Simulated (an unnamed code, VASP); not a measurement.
# MoRu5 (Ru0.84Mo0.16, hexagonal close-packed): VASP beside the unnamed code

Wanted: the spread between two codes on one cell, functional and k mesh. The cell is invented: As first built, before any earlier steps moved the atoms or strained the cell (in the runner's words): 3x3x2 conventional cells of the Ru type (36 atoms: 6 Mo, 30 Ru); Ru/Mo share their sites, the best of 600 random draws by like-pair counts in two shells; start lattice of Ru; atoms moved at random by 0.02 A. It may not be a known or stable phase. The structure shown is the start of the unnamed-code relaxation below; VASP solves that cell, so the two are compared at the walk's first step.

Method: plane waves, with VASP 6.6.1 beside it; PBE, in the unnamed code.

### 1. Set-up

The cell holds 36 atoms: 6 Mo and 30 Ru. Its edges and angles: a = 8.217 Å, b = 8.210 Å, c = 8.684 Å, α = 90.0°, β = 90.0°, γ = 120.0°. It derives from Ru (Ru type, space group 194), repeated 3×3×2. As first built, before any earlier steps moved the atoms or strained the cell (in the runner's words): 3x3x2 conventional cells of the Ru type (36 atoms: 6 Mo, 30 Ru); Ru/Mo share their sites, the best of 600 random draws by like-pair counts in two shells; start lattice of Ru; atoms moved at random by 0.02 A.

### 2. The unnamed code: relaxation, PBE

The unnamed code runs on its default PAW (the set named soft_2) files.

The two programs are compared at the cell with which this relaxation starts, whose forces are those of its first step.

input.yaml reads:

```yaml
crystal:
  lattice:
    - [8.21663, 0.00205, -0.00268]
    - [-4.10654, 7.10901, -0.00019]
    - [-0.00282, -0.00186, 8.68446]
  atoms:
    - { symbol: Mo, position: [0.22345, 0.77926, 0.87475] }
    - { symbol: Mo, position: [0.44028, 0.21544, 0.12845] }
    - { symbol: Mo, position: [0.55313, 0.4448, 0.86774] }
    - { symbol: Mo, position: [0.78089, 0.55904, 0.11892] }
    - { symbol: Mo, position: [0.88933, 0.43988, 0.37725] }
    - { symbol: Mo, position: [0.88967, 0.783, 0.37734] }
    - { symbol: Ru, position: [0.11108, 0.22325, 0.12378] }
    - { symbol: Ru, position: [0.22316, 0.11396, 0.37552] }
    - { symbol: Ru, position: [0.11152, 0.22371, 0.62413] }
    - { symbol: Ru, position: [0.22213, 0.11383, 0.87286] }
    - { symbol: Ru, position: [0.11101, 0.55607, 0.12414] }
    - { symbol: Ru, position: [0.22426, 0.44266, 0.37359] }
    - { symbol: Ru, position: [0.11165, 0.55691, 0.62323] }
    - { symbol: Ru, position: [0.22211, 0.44252, 0.87435] }
    - { symbol: Ru, position: [0.11063, 0.88726, 0.12313] }
    - { symbol: Ru, position: [0.22205, 0.7782, 0.37409] }
    - { symbol: Ru, position: [0.1119, 0.88792, 0.62366] }
    - { symbol: Ru, position: [0.5557, 0.11125, 0.37572] }
    - { symbol: Ru, position: [0.44383, 0.21944, 0.6228] }
    - { symbol: Ru, position: [0.5573, 0.1136, 0.87356] }
    - { symbol: Ru, position: [0.44446, 0.55629, 0.12526] }
    - { symbol: Ru, position: [0.55523, 0.44483, 0.37639] }
    - { symbol: Ru, position: [0.44309, 0.55786, 0.62368] }
    - { symbol: Ru, position: [0.44442, 0.88736, 0.12558] }
    - { symbol: Ru, position: [0.55591, 0.77629, 0.3745] }
    - { symbol: Ru, position: [0.44409, 0.88845, 0.62348] }
    - { symbol: Ru, position: [0.55732, 0.77751, 0.87503] }
    - { symbol: Ru, position: [0.77717, 0.22191, 0.12295] }
    - { symbol: Ru, position: [0.89057, 0.11229, 0.37321] }
    - { symbol: Ru, position: [0.77732, 0.22168, 0.62578] }
    - { symbol: Ru, position: [0.89167, 0.11302, 0.87399] }
    - { symbol: Ru, position: [0.77871, 0.55614, 0.62536] }
    - { symbol: Ru, position: [0.88983, 0.4433, 0.87306] }
    - { symbol: Ru, position: [0.77677, 0.88889, 0.12296] }
    - { symbol: Ru, position: [0.77595, 0.88899, 0.62579] }
    - { symbol: Ru, position: [0.88991, 0.78118, 0.87243] }
kpoints:
  mp_grid: { grid: [3, 3, 3] }
hamiltonian:
  xc: pbe
scf:
  occupations: { method: methfessel_paxton, width: 0.15 }
output:
  forces: true
  stress: true
relax:
  f_tol: 0.02
  max_steps: 25
  cell: { stress_tol: 0.1 }
basis:
  ecutwfc: "520 eV"
```

Launch:

```bash
dft run input.yaml --threads 8 --pin off --max-ram 15360MiB --backend cpu --events-out ev --progress --plain --runs-dir out
```

Numbers of over 12 decimals in the logs are rounded to 6 here.

The log of the run:

```text
The last accepted step is kept in <dir> (removed where the run ends without a failure and the disk answers)
Engine: dft, x86_64-unknown-linux-gnu
Pseudopotentials: kind: paw
Pseudopotential: Mo, paw, valence charge 14, recommended cutoff 420 eV (normal), Mo.paw
Pseudopotential: Ru, paw, valence charge 16, recommended cutoff 420 eV (normal), Ru.paw
Functional definition: PBE
  parameter kappa = 0.804
  parameter beta = 0.066725
  exchange = pbe_x(kappa = kappa, mu = beta*pi^2/3)
  correlation = pbe_c(beta = beta)
Crystal: 36 atoms, lattice volume = 507.351 Å³
Basis set: ecut = 520 eV, 13665 PW (Γ), exchange–correlation on 128×128×144 points (8 copies of the dense FFT grid, shifted against one another)
Bands: 339, of which v1, the nominal top of the filled ones, is band 282 counted from 1 (281 counted from 0)
Symmetry: 1 space group operations
Space group: P1 (ITA 1), of the structure as read, at distance tolerance 8.0e-5 Å
k-points: 14 of 27 (time reversal used)
Non-local potential: Mo, projectors of the file, l = 0: 3, l = 1: 2, l = 2: 2, l = 3: 1
Non-local potential: Ru, projectors of the file, l = 0: 3, l = 1: 2, l = 2: 2, l = 3: 1
PAW form: soft (Blöchl's): semilocal exchange-correlation on the pseudo side does not see the compensation charge
PAW one-centre angular grid: Mo, 590 points (default); XC on 64 Gauss nodes
PAW one-centre angular grid: Ru, 590 points (default); XC on 64 Gauss nodes
Initial density: superposition of atomic densities (neutral atoms: chi_scale 0, normalization atom), corrected by the library's trained network
Initial wavefunctions: pseudopotential atomic-orbital guess
Functional: x = pbe(κ = 0.804, μ = 0.219515), c = pbe(β = 0.066725)
SCF iter   1: F=—  HF=-206097.361342 eV  |F-HF|=—  |Δ(HF+E_count)|=         —  Δρ=1.12e-2  dr2=1.30e0  ethr=1.77e-3  ⟨swp⟩=5.0  Hψ=14455  notcnv=0
preconditioner: auto → Kerker (q_TF=auto, 2.777 Å⁻¹)  [metal: Δε(μ)=0.009 eV  Ē_g=4.579 eV  σ=0.150 eV  W_gap=0.05  n_scr=198 (ndim 8)  ℏωp=27.4 eV  f_vac=0.000  D(μ)=31.16/eV (n_scr^D=326)]
SCF iter   2: F=—  HF=-206097.344763 eV  |F-HF|=—  |Δ(HF+E_count)|=   1.66e-2  S|Δr|=    0.00e0  Δρ=5.87e-3  dr2=3.96e-1  ethr=2.30e-4  ⟨swp⟩=1.0  Hψ=5460  notcnv=0
SCF iter   3: F=—  HF=-206097.336047 eV  |F-HF|=—  |Δ(HF+E_count)|=   8.72e-3  S|Δr|=    0.00e0  Δρ=7.11e-4  dr2=8.00e-3  ethr=7.03e-5  ⟨swp⟩=2.0  Hψ=4523  notcnv=0
SCF iter   4: F=—  HF=-206097.335501 eV  |F-HF|=—  |Δ(HF+E_count)|=   5.46e-4  S|Δr|=    0.00e0  Δρ=1.58e-4  dr2=4.99e-4  ethr=1.42e-6  ⟨swp⟩=2.6  Hψ=7525  notcnv=0
SCF iter   5: F=—  HF=-206097.335472 eV  |F-HF|=—  |Δ(HF+E_count)|=   2.89e-5  S|Δr|=    0.00e0  Δρ=5.83e-5  dr2=5.83e-5  ethr=8.85e-8  ⟨swp⟩=2.1  Hψ=7330  notcnv=0
SCF iter   6: F=—  HF=-206097.337118 eV  |F-HF|=—  |Δ(HF+E_count)|=   1.65e-3  S|Δr|=    0.00e0  Δρ=1.64e-5  dr2=2.94e-6  ethr=1.03e-8  ⟨swp⟩=2.2  Hψ=6654  notcnv=0
SCF iter   7: F=—  HF=-206097.337118 eV  |F-HF|=—  |Δ(HF+E_count)|=   5.98e-8  S|Δr|=    0.00e0  Δρ=5.56e-6  dr2=2.55e-7  ethr=5.21e-10  ⟨swp⟩=2.1  Hψ=8197  notcnv=0
SCF iter   8: F=-206097.337118 eV  HF=-206097.337118 eV  |F-HF|=4.51e-9  |Δ(HF+E_count)|=   1.62e-8  S|Δr|=    0.00e0  Δρ=9.69e-7  dr2=7.13e-9  ethr=1.77e-11  ⟨swp⟩=3.0  Hψ=12726  notcnv=0
SCF 1 converged in 8 iterations: F = -206097.337118 eV  dr2 = 7.13e-9
  greatest PAW one-centre occupation: 0.998 electrons in one spin orbital (limit 2), on the Mo atom at site 3 (counted from 0), in its partial waves of l = 0
relax step   1: F+E_penalty+E_count = -206097.33711846 eV  Δ(F+E_penalty+E_count) = +0.000e0 eV  max|allowed force component| = 1.934e-2 eV/Å  Δτ_max = 0.0000 Å  P = -0.027 GPa  Ω = 507.351 Å³  (8 SCF iters, dr2 threshold 1.00e-7 eV, accepted)
Initial density: handed on by an earlier stage of this run
Initial wavefunctions: pseudopotential atomic-orbital guess (no wavefunctions were taken with the density)
iter 1 solved again at ethr=8.18e-8 eV; its pass at ethr=3.10e-3 eV (dr2=4.61e-4 eV) is discarded
SCF iter   1: F=—  HF=-206097.335470 eV  |F-HF|=—  |Δ(HF+E_count)|=         —  Δρ=1.40e-6  dr2=1.13e-8  ethr=8.18e-8  ⟨swp⟩=3.0  Hψ=27642  notcnv=0
eigensolver tolerance schedule: the retry pair's looser diagonalisation over-reported the residual by 40966.13 of it (diagonalisation noise at an unbounded share of the residual, at the tolerance the schedule requests for it); recorded, not acted on — ethr = c·dr2/N_el stays at c = 1.0e-1
preconditioner: auto → Kerker (q_TF=auto, 2.777 Å⁻¹)  [metal: Δε(μ)=0.014 eV  Ē_g=4.590 eV  σ=0.150 eV  W_gap=0.08  n_scr=198 (ndim 8)  ℏωp=27.4 eV  f_vac=0.000  D(μ)=31.92/eV (n_scr^D=326)]
SCF iter   2: F=—  HF=-206097.337118 eV  |F-HF|=—  |Δ(HF+E_count)|=   1.65e-3  S|Δr|=    0.00e0  Δρ=6.20e-7  dr2=3.48e-9  ethr=2.00e-12  ⟨swp⟩=3.7  Hψ=12765  notcnv=0
SCF iter   3: F=—  HF=-206097.337118 eV  |F-HF|=—  |Δ(HF+E_count)|=  1.46e-10  S|Δr|=    0.00e0  Δρ=3.72e-7  dr2=1.53e-9  ethr=1.00e-12  ⟨swp⟩=3.0  Hψ=10949  notcnv=0
SCF iter   4: F=-206097.337118 eV  HF=-206097.337118 eV  |F-HF|=2.91e-11  |Δ(HF+E_count)|=  1.16e-10  S|Δr|=    0.00e0  Δρ=1.10e-7  dr2=7.41e-11  ethr=1.00e-12  ⟨swp⟩=3.0  Hψ=12693  notcnv=0
SCF 2 converged in 4 iterations: F = -206097.337118 eV  dr2 = 7.41e-11
relax step   2: F+E_penalty+E_count = -206097.33711846 eV  Δ(F+E_penalty+E_count) = -4.424e-9 eV  max|allowed force component| = 1.934e-2 eV/Å  Δτ_max = 0.0000 Å  P = -0.027 GPa  Ω = 507.351 Å³  stress off target by 7.46e-2 GPa  SCF on the basis re-selected at this cell (its energy is not comparable with the rows above)  (4 SCF iters)
basis re-selected at this cell: Δ(F+E_penalty+E_count) = -4.424e-9 eV, ΔP = -0.000 GPa vs the last step (what re-selecting the basis moved, of the pressure what is left beyond the Pulay correction that the steps carried, after the strain that the cell walked since its last selection, with what the two solves' SCF thresholds leave and, on support functions, any second-order correction that the steps lacked; it is no m [...]
SCF converged after 4 iterations
Stability not checked: this state was not tested for a lower state beside it, because cold or Methfessel-Paxton smearing, or corrected tetrahedra, fill the levels in a way that the test cannot read (fill_not_monotonic; see scf.lower_state_search)
Free energy (F): -206097.337118 eV
Harris-Foulkes:  -206097.337118 eV  (|F-HF|=2.91e-11)
Internal energy: -206097.327341 eV  (E = F + TS)
E sigma→0 (E₀):  -206097.334674 eV
Entropy (-TS):   -0.009778 eV (-0.272 meV/atom)
Fermi energy:    22.535812 eV
--- Per-component energies (eV) ---
  E_band       = -2147.016727
  E_kinetic    = 18066.904446
  E_local      = -43526.377964  (includes V_loc(G=0)·N_el)
  E_nonlocal   = 11141.723818
  E_hartree    = 14116.513836
  E_xc         = -6817.648850
  E_vxc        = -8551.208480  (∫ρ·V_xc dr)
  E_paw        = -123027.403685  (= ΣΔE_a)
  E_vpaw       = -7511.089723  (= ΣTr[D̂ρ^β])
  E_aug_tail   = 0.002136  (compensation charges beyond the density's cutoff)
  E_ewald      = -76051.041077
  E_smearing   = -0.009778  (= −TS)
  E_closure    = -0.000000  (closes the sum)
  Σ components = -206097.337118   (vs F -206097.337118, Δ=0.00e0)
--- Forces (eV/Å), atoms counted from 1 ---
  atom   1  Mo     0.00200951     0.00311198    -0.00223288
  atom   2  Mo     0.01057274     0.00583094    -0.01041014
  atom   3  Mo    -0.00962619    -0.00916100     0.00744154
  atom   4  Mo     0.01330613     0.00627723    -0.00457077
  atom   5  Mo    -0.00428085     0.00837920     0.01081069
  atom   6  Mo    -0.00400068     0.00328057     0.01811839
  atom   7  Ru    -0.00034592    -0.00016892     0.01933711
  atom   8  Ru    -0.00806367    -0.00189832     0.00114235
  atom   9  Ru     0.00473160    -0.00072259     0.01236415
  atom  10  Ru     0.00338178    -0.00240659    -0.01256814
  atom  11  Ru    -0.00516165    -0.00102851    -0.00254904
  atom  12  Ru     0.00374059    -0.00150359     0.00271753
  atom  13  Ru     0.00070067    -0.00519339    -0.00694600
  atom  14  Ru    -0.00099629     0.00293567     0.00017533
  atom  15  Ru     0.00280279    -0.00094502    -0.01076307
  atom  16  Ru    -0.00095913     0.00257697    -0.00737324
  atom  17  Ru    -0.00319437     0.00401852    -0.00082809
  atom  18  Ru     0.00459202    -0.00659070     0.00223200
  atom  19  Ru    -0.00832655    -0.00042010     0.00344496
  atom  20  Ru    -0.00258198    -0.00608407     0.01210945
  atom  21  Ru     0.00240862    -0.00723787    -0.01231332
  atom  22  Ru    -0.00398182     0.00592624     0.00829491
  atom  23  Ru     0.00051884    -0.00324607    -0.00885269
  atom  24  Ru    -0.00368421     0.00306593     0.00340392
[...]
atom  29  Ru     0.00012153    -0.00551687    -0.01230209
  atom  30  Ru     0.00407921    -0.00358235    -0.00433224
  atom  31  Ru    -0.00309705    -0.00158995    -0.01068011
  atom  32  Ru     0.00403093     0.00142144    -0.00842385
  atom  33  Ru    -0.00009622     0.00092089     0.00311057
  atom  34  Ru     0.00119585     0.00660661    -0.00470062
  atom  35  Ru    -0.00353661     0.00015655     0.00277998
  atom  36  Ru    -0.00187054     0.00144431     0.00479818
  max |Σ_I F_I| component: 8.23e-7 eV/Å
--- Stress (GPa, compression-positive) ---
        0.016986       0.030603       0.003407
        0.030603      -0.064387       0.001706
        0.003407       0.001706      -0.032525
  P = ⅓ Tr σ = -0.0266 GPa (-0.266 kbar)
--- Relaxed structure (1 steps of the walk, 1 accepted, 1 SCFs on fresh bases) ---
  F+E_penalty+E_count = -206097.33711846 eV   max|allowed force component| = 1.934e-2 eV/Å   (the final SCF, on the basis selected at the relaxed cell)
  cell:  # Å, volume = 507.3506 Å³
    - [8.21663, 0.00205, -0.00268]
    - [-4.10654, 7.10901, -0.00019]
    - [-0.00282, -0.00186, 8.68446]
  atoms:
    - { symbol: Mo, position: [0.223450, 0.779260, 0.87475] }
    - { symbol: Mo, position: [0.44028, 0.215440, 0.12845] }
    - { symbol: Mo, position: [0.553130, 0.444800, 0.86774] }
    - { symbol: Mo, position: [0.780890, 0.559040, 0.118920] }
    - { symbol: Mo, position: [0.889330, 0.43988, 0.37725] }
    - { symbol: Mo, position: [0.889670, 0.783000, 0.37734] }
    - { symbol: Ru, position: [0.111080, 0.223250, 0.123780] }
    - { symbol: Ru, position: [0.22316, 0.113960, 0.37552] }
    - { symbol: Ru, position: [0.11152, 0.223710, 0.62413] }
    - { symbol: Ru, position: [0.22213, 0.113830, 0.87286] }
    - { symbol: Ru, position: [0.111010, 0.556070, 0.124140] }
    - { symbol: Ru, position: [0.22426, 0.442660, 0.37359] }
    - { symbol: Ru, position: [0.111650, 0.55691, 0.62323] }
    - { symbol: Ru, position: [0.22211, 0.442520, 0.87435] }
    - { symbol: Ru, position: [0.110630, 0.887260, 0.12313] }
    - { symbol: Ru, position: [0.222050, 0.7782, 0.37409] }
    - { symbol: Ru, position: [0.111900, 0.887920, 0.623660] }
    - { symbol: Ru, position: [0.5557, 0.111250, 0.37572] }
    - { symbol: Ru, position: [0.44383, 0.219440, 0.622800] }
    - { symbol: Ru, position: [0.557300, 0.113600, 0.873560] }
    - { symbol: Ru, position: [0.44446, 0.556290, 0.12526] }
    - { symbol: Ru, position: [0.555230, 0.444830, 0.37639] }
    - { symbol: Ru, position: [0.443090, 0.557860, 0.62368] }
    - { symbol: Ru, position: [0.444420, 0.88736, 0.12558] }
    - { symbol: Ru, position: [0.55591, 0.77629, 0.374500] }
    - { symbol: Ru, position: [0.44409, 0.888450, 0.623480] }
    - { symbol: Ru, position: [0.557320, 0.777510, 0.875030] }
    - { symbol: Ru, position: [0.77717, 0.221910, 0.12295] }
    - { symbol: Ru, position: [0.890570, 0.112290, 0.37321] }
    - { symbol: Ru, position: [0.777320, 0.221680, 0.62578] }
    - { symbol: Ru, position: [0.89167, 0.11302, 0.873990] }
    - { symbol: Ru, position: [0.77871, 0.556140, 0.62536] }
    - { symbol: Ru, position: [0.889830, 0.443300, 0.873060] }
    - { symbol: Ru, position: [0.77677, 0.888890, 0.122960] }
    - { symbol: Ru, position: [0.775950, 0.888990, 0.625790] }
    - { symbol: Ru, position: [0.88991, 0.781180, 0.87243] }
```

Elapsed: 2 min, on 8 threads of Intel Xeon at 2.70GHz, shared host; peak memory 8.5 GiB.

[end of part 1 of 2]

[Lines on the potential files, build, host, timing and source positions are cut from VASP's logs without a mark.]

[Logs are printed without paths, hosts, clocks, repeated set-up lines and the standing remarks that a program may print on its own settings, such as how far it seeks lower states.]

[Hosts, paths, dates, database ids (printed as entryN), source tags and the programs' standing remarks are cut or masked in the printed files.]

[VASP runs that did not converge can be left out without a line of their own.]
